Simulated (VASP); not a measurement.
# Core-hole spectrum of SnP

Aim: an X-ray absorption edge of SnP by the supercell core-hole method. The cell has space group Fm-3m, a computed entry that need not be the common form of this compound. The start is a computed cell from the Materials Project.

Program: VASP 6.6.1. Level of theory: LDA; plane waves and PAW (Sn_d, Sn_d, P), in the first sound run; inputs show where later runs differ. Results are calculated unless marked as measured.

## Step 1: The structure

Symmetry: Fm-3m, No. 225, cubic system. The conventional cell has a = 5.559 Å, b = 5.559 Å, c = 5.559 Å, α = 90.00°, β = 90.00°, γ = 90.00°. Nearest to Sn lie 6 P at 2.78 Å. Nearest to P lie 6 Sn at 2.78 Å. Farther neighbours are not listed.

## Step 2: Supercell without a hole

The cell without a hole gives, with ICORELEVEL = 1, the Kohn-Sham core levels of the initial state. It is a supercell, which puts a hole 5.6 Å from its nearest image.

File INCAR:

```
SYSTEM = SnP
PREC = Accurate
ENCUT = 400
EDIFF = 1E-05
NELM = 100
ISMEAR = 0
SIGMA = 0.05
LREAL = .FALSE.
ALGO = Normal
GGA = CA
NBANDS = 47
LWAVE = .FALSE.
LCHARG = .FALSE.
KPAR = 8
ICORELEVEL = 1
```

File POSCAR:

```
SnP
1.0
    0.0000000000      0.0000000000      5.5586726946
    5.5586726946      0.0000000000      0.0000000000
    0.0000000000      5.5586726946      0.0000000000
Sn Sn P
1 3 4
Direct
    0.5000000000      0.5000000000      0.5000000000
    0.5000000000      0.0000000000      0.0000000000
    0.0000000000      0.0000000000      0.5000000000
    0.0000000000      0.5000000000      0.0000000000
    0.0000000000      0.0000000000      0.0000000000
    0.0000000000      0.5000000000      0.5000000000
    0.5000000000      0.5000000000      0.0000000000
    0.5000000000      0.0000000000      0.5000000000
```

File KPOINTS:

```
Automatic mesh
0
Gamma
4 4 4
0 0 0
```

Potentials, in the order of the species: Sn_d, Sn_d and P (PBE family, release 64).

Launch:

```sh
$ mpirun -np 8 vasp_std
```

Output:

```text
[banner, memory and clock lines left out]
running    8 mpi-ranks, on    1 nodes
 distrk:  each k-point on    1 cores,    8 groups
 distr:  one band on    1 cores,    1 groups

 POSCAR found type information on POSCAR SnSnP
 POSCAR found :  3 types and       8 ions
|                                                                             |
|           W    W    AA    RRRRR   N    N  II  N    N   GGGG   !!!           |
|           W    W   A  A   R    R  NN   N  II  NN   N  G    G  !!!           |
|           W    W  A    A  R    R  N N  N  II  N N  N  G       !!!           |
|           W WW W  AAAAAA  RRRRR   N  N N  II  N  N N  G  GGG   !            |
|           WW  WW  A    A  R   R   N   NN  II  N   NN  G    G                |
|           W    W  A    A  R    R  N    N  II  N    N   GGGG   !!!           |
|                                                                             |
|     For optimal performance we recommend to set                             |
|       NCORE = 2 up to number-of-cores-per-socket                            |
|     NCORE specifies how many cores store one orbital (NPAR=cpu/NCORE).      |
|     This setting can greatly improve the performance of VASP for DFT.       |
|     The default, NCORE=1 might be grossly inefficient on modern             |
|     multi-core architectures or massively parallel machines. Do your        |
|     Unfortunately you need to use the default for GW and RPA                |
|     calculations (for HF NCORE is supported but not extensively tested      |
|     yet).                                                                   |
|                                                                             |

|                                                                             |
|               ----> ADVICE to this user running VASP <----                  |
|                                                                             |
|     You enforced a specific xc type in the INCAR file but a different       |
|     [... a line on the potential file left out ...]
|     I HOPE YOU KNOW WHAT YOU ARE DOING!                                     |
|                                                                             |

 LDA part: xc-table for (Slater(with rela. corr.)+CA(PZ))
 , standard interpolation
 POSCAR, INCAR and KPOINTS ok, starting setup
 FFT: planning ... GRIDC
 FFT: planning ... GRID_SOFT
 FFT: planning ... GRID
 WAVECAR not read
 entering main loop
       N       E                     dE             d eps       ncg     rms          rms(c)
DAV:   1     0.724136491616E+03    0.72414E+03   -0.30429E+04   997   0.190E+03
DAV:   2     0.704645264425E+02   -0.65367E+03   -0.63532E+03   956   0.553E+02
DAV:   3    -0.369982076346E+02   -0.10746E+03   -0.10452E+03  1093   0.189E+02
DAV:   4    -0.432256977408E+02   -0.62275E+01   -0.61877E+01  1145   0.467E+01
DAV:   5    -0.434138224452E+02   -0.18812E+00   -0.18782E+00  1145   0.843E+00    0.631E+00
DAV:   6    -0.427278235645E+02    0.68600E+00   -0.15550E+00  1280   0.838E+00    0.365E+00
DAV:   7    -0.426913849076E+02    0.36439E-01   -0.40788E-01  1198   0.302E+00    0.137E+00
DAV:   8    -0.426834928198E+02    0.78921E-02   -0.50276E-02  1265   0.133E+00    0.270E-01
DAV:   9    -0.426823210051E+02    0.11718E-02   -0.58140E-03  1174   0.509E-01    0.822E-02
DAV:  10    -0.426823853626E+02   -0.64358E-04   -0.55603E-04  1256   0.103E-01    0.364E-02
DAV:  11    -0.426823824202E+02    0.29424E-05   -0.42759E-05   902   0.505E-02
   1 F= -.42682382E+02 E0= -.42677562E+02  d E =-.964153E-02
```

It took 6.4 s on 8 MPI ranks of Intel Xeon 6975P-C (Granite Rapids), shared host; peak memory 1.6 GiB.

The logs omit lines about the potential files and the build; timing stands in the text.

Parts of OUTCAR (step 2):

```text
ion  position               nearest neighbor table
   1  0.500  0.500  0.500-   6 2.78   7 2.78   8 2.78   7 2.78   8 2.78   6 2.78
   2  0.500  0.000  0.000-   5 2.78   7 2.78   8 2.78   8 2.78   7 2.78   5 2.78
   3  0.000  0.000  0.500-   5 2.78   6 2.78   8 2.78   5 2.78   6 2.78   8 2.78
   4  0.000  0.500  0.000-   5 2.78   6 2.78   7 2.78   6 2.78   5 2.78   7 2.78
   5  0.000  0.000  0.000-   2 2.78   3 2.78   4 2.78   3 2.78   4 2.78   2 2.78
   6  0.000  0.500  0.500-   1 2.78   3 2.78   4 2.78   4 2.78   3 2.78   1 2.78
   7  0.500  0.500  0.000-   1 2.78   2 2.78   4 2.78   1 2.78   2 2.78   4 2.78
   8  0.500  0.000  0.500-   1 2.78   2 2.78   3 2.78   2 2.78   1 2.78   3 2.78

  LATTYP: Found a simple cubic cell.
 ALAT       =     5.5586726946

 Subroutine GETGRP returns: Found 48 space group operations
 (whereof 48 operations were pure point group operations)

The static configuration has the point symmetry O_h .

 Found     10 irreducible k-points:

   k-points           NKPTS =     10   k-points in BZ     NKDIM =     10   number of bands    NBANDS=     47

   dimension x,y,z NGX =    36 NGY =   36 NGZ =   36
   dimension x,y,z NGXF=    72 NGYF=   72 NGZF=   72

   ENCUT  =  400.0 eV  29.40 Ry    5.42 a.u.   9.06  9.06  9.06*2*pi/ulx,y,z

   NELECT =      76.0000    total number of electrons

 k-points in reciprocal lattice and weights: Automatic mesh
   0.00000000  0.00000000  0.00000000       0.016
   0.25000000  0.00000000  0.00000000       0.094
   0.50000000  0.00000000  0.00000000       0.047
   0.25000000  0.25000000  0.00000000       0.188
   0.50000000  0.25000000  0.00000000       0.188
   0.50000000  0.50000000  0.00000000       0.047
   0.25000000  0.25000000  0.25000000       0.125
   0.50000000  0.25000000  0.25000000       0.188
   0.50000000  0.50000000  0.25000000       0.094
   0.50000000  0.50000000  0.50000000       0.016

 the core state eigenenergies are
   1-  1s -28995.3066  2s  -4366.7722  2p  -3918.3984  3s   -832.9073  3p   -686.4555
       3d   -461.1794  4s   -121.6535  4p    -77.4122
   2-  1s -28995.3068  2s  -4366.7723  2p  -3918.3985  3s   -832.9073  3p   -686.4556
       3d   -461.1794  4s   -121.6535  4p    -77.4123
   3-  1s -28995.3068  2s  -4366.7723  2p  -3918.3985  3s   -832.9073  3p   -686.4556
       3d   -461.1794  4s   -121.6535  4p    -77.4123
   4-  1s -28995.3068  2s  -4366.7723  2p  -3918.3985  3s   -832.9073  3p   -686.4556
       3d   -461.1794  4s   -121.6535  4p    -77.4123
   5-  1s  -2070.2832  2s   -160.4302  2p   -110.9059
   6-  1s  -2070.2833  2s   -160.4302  2p   -110.9059
   7-  1s  -2070.2833  2s   -160.4302  2p   -110.9059
   8-  1s  -2070.2833  2s   -160.4302  2p   -110.9059

 E-fermi :   7.7703

 k-point     1 :       0.0000    0.0000    0.0000
  band No.  band energies     occupation
    ...
     36       4.3295      2.00000
     37       5.9328      2.00000
     38       6.5297      2.00000
     39       6.5297      2.00000
     40       6.5297      2.00000
     41      10.3581      0.00000
     42      10.3581      0.00000
     43      10.3581      0.00000
     44      13.6315      0.00000
     45      13.6318      0.00000
    ...

 k-point     2 :       0.2500    0.0000    0.0000
  band No.  band energies     occupation
    ...
     35       4.5801      2.00000
     36       6.1037      2.00000
     37       6.1037      2.00000
     38       6.1767      2.00000
     39       6.1767      2.00000
     40       8.5885      0.00000
     41      10.6197      0.00000
     42      10.8720      0.00000
     43      11.3449      0.00000
     44      11.3449      0.00000
    ...

 k-point     3 :       0.5000    0.0000    0.0000
  band No.  band energies     occupation
    ...
     34       5.2612      2.00000
     35       5.2612      2.00000
     36       5.2612      2.00000
     37       6.7430      2.00000
     38       6.7430      2.00000
     39       8.5995      0.00000
     40       8.5995      0.00000
     41      10.2008      0.00000
     42      10.2008      0.00000
     43      11.3967      0.00000
    ...

  Total       -3.6435036     -3.6435036     -3.6435036      0.0000000      0.0000000     -0.0000000
  in kB      -33.9872852    -33.9872852    -33.9872852      0.0000000      0.0000000     -0.0000000
  external PRESSURE =     -33.9872852 kB  Pullay stress =       0.0000000 kB

  energy-cutoff  :      400.00
  volume of cell :      171.76
      direct lattice vectors                 reciprocal lattice vectors
     0.000000000  0.000000000  5.558672695     0.000000000  0.000000000  0.179899061
     5.558672695  0.000000000  0.000000000     0.179899061  0.000000000  0.000000000
     0.000000000  5.558672695  0.000000000     0.000000000  0.179899061  0.000000000

 POSITION                                       TOTAL-FORCE (eV/Angst)
 -----------------------------------------------------------------------------------
      2.77934      2.77934      2.77934         0.000000      0.000000      0.000000
      0.00000      0.00000      2.77934         0.000000      0.000000      0.000000
      0.00000      2.77934      0.00000         0.000000      0.000000      0.000000
      2.77934      0.00000      0.00000         0.000000      0.000000      0.000000
      0.00000      0.00000      0.00000         0.000000      0.000000      0.000000
      2.77934      2.77934      0.00000         0.000000      0.000000      0.000000
      2.77934      0.00000      2.77934         0.000000      0.000000      0.000000
      0.00000      2.77934      2.77934         0.000000      0.000000      0.000000
 -----------------------------------------------------------------------------------
    total drift:                                0.000000     -0.000000      0.000000

  FREE ENERGIE OF THE ION-ELECTRON SYSTEM (eV)
  ---------------------------------------------------
  free  energy   TOTEN  =       -42.6823824202 eV

  energy  without entropy=      -42.6727408892  energy(sigma->0) =      -42.67756165

[... 3 further parts left out ...]
```

The k-mesh is coarse for a metal. These are scalar-relativistic Kohn-Sham levels of the ground state, with no core hole, so they are not binding energies. The PAW data sets were made with PBE, though LDA sets exist; this is a small mismatch.

This step gave:

```
free energy (TOTEN)     : -42.68 eV
energy at zero smearing : -42.68 eV
Fermi energy            : 7.770 eV
pressure                : -3.399 GPa
```

The two shallowest core shells, for the first atom of each element alone. Core levels, by row:

| atom | shell | level below the Fermi level (eV) |
| --- | --- | --- |
| Sn1 | 4s | 129.4 |
| Sn1 | 4p | 85.18 |
| P5 | 2s | 168.2 |
| P5 | 2p | 118.7 |

## Step 3: K edge, Wyckoff site Sn b, full hole, excited electron kept

This step: supercell core-hole method, LDA, full hole, excited electron kept; plane waves and PAW (Sn_d, Sn_d, P) (VASP 6.6.1).

One core electron of the first atom, a species of its own in POSCAR, is moved to the lowest empty state, so the cell stays neutral. NBANDS covers the range above the edge.

File INCAR:

```
SYSTEM = SnP
PREC = Accurate
ENCUT = 400
EDIFF = 1E-06
NELM = 100
ISMEAR = 0
SIGMA = 0.05
LREAL = .FALSE.
ALGO = Normal
GGA = CA
NBANDS = 136
LWAVE = .FALSE.
LCHARG = .FALSE.
KPAR = 8
ICORELEVEL = 2
CLNT = 1
CLN = 1
CLL = 0
CLZ = 1
CH_LSPEC = .TRUE.
CH_NEDOS = 1500
CH_SIGMA = 1
```

POSCAR is that of step 2.

KPOINTS is that of step 2.

Launch:

```sh
$ mpirun -np 8 vasp_std
```

Output:

```text
[banner, memory and clock lines left out]
running    8 mpi-ranks, on    1 nodes
 distrk:  each k-point on    1 cores,    8 groups
 distr:  one band on    1 cores,    1 groups

 POSCAR found type information on POSCAR SnSnP
 POSCAR found :  3 types and       8 ions
 [... a notice as in an earlier step ...]

 [... a notice as in an earlier step ...]

 LDA part: xc-table for (Slater(with rela. corr.)+CA(PZ))
 , standard interpolation
 POSCAR, INCAR and KPOINTS ok, starting setup
 FFT: planning ... GRIDC
 FFT: planning ... GRID_SOFT
 FFT: planning ... GRID
 WAVECAR not read
 entering main loop
       N       E                     dE             d eps       ncg     rms          rms(c)
DAV:   1     0.720234079988E+03    0.72023E+03   -0.19055E+04  3456   0.689E+02
DAV:   2     0.103039757618E+03   -0.61719E+03   -0.54733E+03  2720   0.254E+02
DAV:   3    -0.248497707807E+02   -0.12789E+03   -0.12316E+03  3128   0.797E+01
DAV:   4    -0.312756441223E+02   -0.64259E+01   -0.63923E+01  3192   0.188E+01
DAV:   5    -0.314197748770E+02   -0.14413E+00   -0.14402E+00  3816   0.280E+00    0.699E+00
DAV:   6    -0.299874209053E+02    0.14324E+01   -0.10866E+00  4248   0.436E+00    0.369E+00
DAV:   7    -0.298675335621E+02    0.11989E+00   -0.32241E-01  3784   0.129E+00    0.184E+00
DAV:   8    -0.298509625451E+02    0.16571E-01   -0.38132E-02  3760   0.447E-01    0.606E-01
DAV:   9    -0.298494913644E+02    0.14712E-02   -0.32573E-03  3032   0.113E-01    0.136E-01
DAV:  10    -0.298492514886E+02    0.23988E-03   -0.68494E-04  4112   0.494E-02    0.375E-02
DAV:  11    -0.298492528670E+02   -0.13785E-05   -0.32005E-05  3384   0.130E-02    0.195E-02
DAV:  12    -0.298492540272E+02   -0.11602E-05   -0.40829E-06  3448   0.408E-03    0.391E-03
DAV:  13    -0.298492539113E+02    0.11595E-06   -0.28554E-07  1920   0.173E-03
   1 F= -.29849254E+02 E0= -.29846214E+02  d E =-.607958E-02
 Starting Core_Hole_Spec
 Ending Core_Hole_Spec
```

It took 16 s on 8 MPI ranks; peak memory 2 GiB; 1.8 min of CPU time.

From OUTCAR (step 3):

```text
The static configuration has the point symmetry O_h .

 Found     10 irreducible k-points:

   k-points           NKPTS =     10   k-points in BZ     NKDIM =     10   number of bands    NBANDS=    136

   NELECT =      77.0000    total number of electrons

 the core state eigenenergies are
   1-  1s -29808.7107  2s  -4606.7218  2p  -4185.7994  3s   -906.8348  3p   -762.1880
       3d   -532.2792  4s   -139.2436  4p    -93.1593
   2-  1s -28995.3609  2s  -4366.8232  2p  -3918.4497  3s   -832.9564  3p   -686.5047
       3d   -461.2285  4s   -121.6987  4p    -77.4569
   3-  1s -28995.3609  2s  -4366.8232  2p  -3918.4497  3s   -832.9564  3p   -686.5047
       3d   -461.2285  4s   -121.6987  4p    -77.4569
   4-  1s -28995.3609  2s  -4366.8232  2p  -3918.4497  3s   -832.9564  3p   -686.5047
       3d   -461.2285  4s   -121.6987  4p    -77.4569
   5-  1s  -2070.3907  2s   -160.5361  2p   -111.0119
   6-  1s  -2070.4114  2s   -160.5115  2p   -110.9916
   7-  1s  -2070.4114  2s   -160.5115  2p   -110.9916
   8-  1s  -2070.4114  2s   -160.5115  2p   -110.9916

 E-fermi :   7.8937

 k-point     1 :       0.0000    0.0000    0.0000
  band No.  band energies     occupation
    ...
     36       4.3421      2.00000
     37       5.6150      2.00000
     38       6.4163      2.00000
     39       6.4163      2.00000
     40       6.4163      2.00000
     41      10.2671      0.00000
     42      10.2671      0.00000
     43      10.2671      0.00000
     44      13.0493      0.00000
     45      13.0493      0.00000
    ...

 k-point     2 :       0.2500    0.0000    0.0000
  band No.  band energies     occupation
    ...
     35       4.4587      2.00000
     36       5.7498      2.00000
     37       5.9823      2.00000
     38       5.9823      2.00000
     39       6.1776      2.00000
     40       8.4084      0.00000
     41      10.3604      0.00000
     42      10.5294      0.00000
     43      11.2711      0.00000
     44      11.2711      0.00000
    ...

  Total       -4.1824599     -4.1824599     -4.1824599      0.0000000     -0.0000000      0.0000000
  in kB      -39.0147708    -39.0147708    -39.0147708      0.0000000     -0.0000000      0.0000000
  external PRESSURE =     -39.0147708 kB  Pullay stress =       0.0000000 kB

  FREE ENERGIE OF THE ION-ELECTRON SYSTEM (eV)
  ---------------------------------------------------
  free  energy   TOTEN  =       -29.8492539113 eV

  energy  without entropy=      -29.8431743310  energy(sigma->0) =      -29.84621412

[... 8 parts as in an earlier step ...]

[... 4 further parts left out ...]
```

This run has no spin polarisation.

This step gave:

```yaml
free_energy_toten: -29.85 eV
energy_at_zero_smearing: -29.85 eV
fermi_energy: 7.894 eV
pressure: -3.901 GPa
```

Smoothed further by a Gaussian, to a width of roughly 2 to 2.4 eV in all; heights scale with one over the cell volume; the energy axis is the program's own, and the fall at its high end is where NBANDS ends. Table of imaginary dielectric function times 10^5, xx by photon energy:

| photon energy (eV) | imaginary dielectric function times 10^5, xx |
| --- | --- |
| 29011.9 | 1.7e-5 |
| 29013.9 | 7.7e-4 |
| 29015.9 | 0.00452 |
| 29017.9 | 0.00829 |
| 29019.8 | 0.00641 |
| 29021.8 | 0.00553 |
| 29023.8 | 0.00298 |
| 29025.8 | 0.00339 |
| 29027.8 | 0.00337 |
| 29029.8 | 0.00289 |
| 29031.8 | 0.00342 |
| 29033.8 | 0.00342 |
| 29035.7 | 0.00250 |
| 29037.7 | 0.00187 |
| 29039.7 | 0.00172 |
| 29041.7 | 0.00387 |
| 29043.7 | 0.00385 |
| 29045.7 | 0.00267 |
| 29047.7 | 5.4e-4 |
| 29049.6 | 8.6e-5 |
| 29051.6 | 2.0e-6 |
| 29053.6 | 0 |
| 29055.6 | 0 |

The smoothed xx curve reaches a tenth of its top at about 29014 eV.

(Part 1 of 2 ends here.)

[Lines on the potential files, build, host, timing and source positions are cut from VASP's logs without a mark.]

[Logs are printed without paths, hosts, clocks, repeated set-up lines and the standing remarks that a program may print on its own settings, such as how far it seeks lower states.]

[Hosts, paths, dates, database ids (printed as entryN), source tags and the programs' standing remarks are cut or masked in the printed files.]
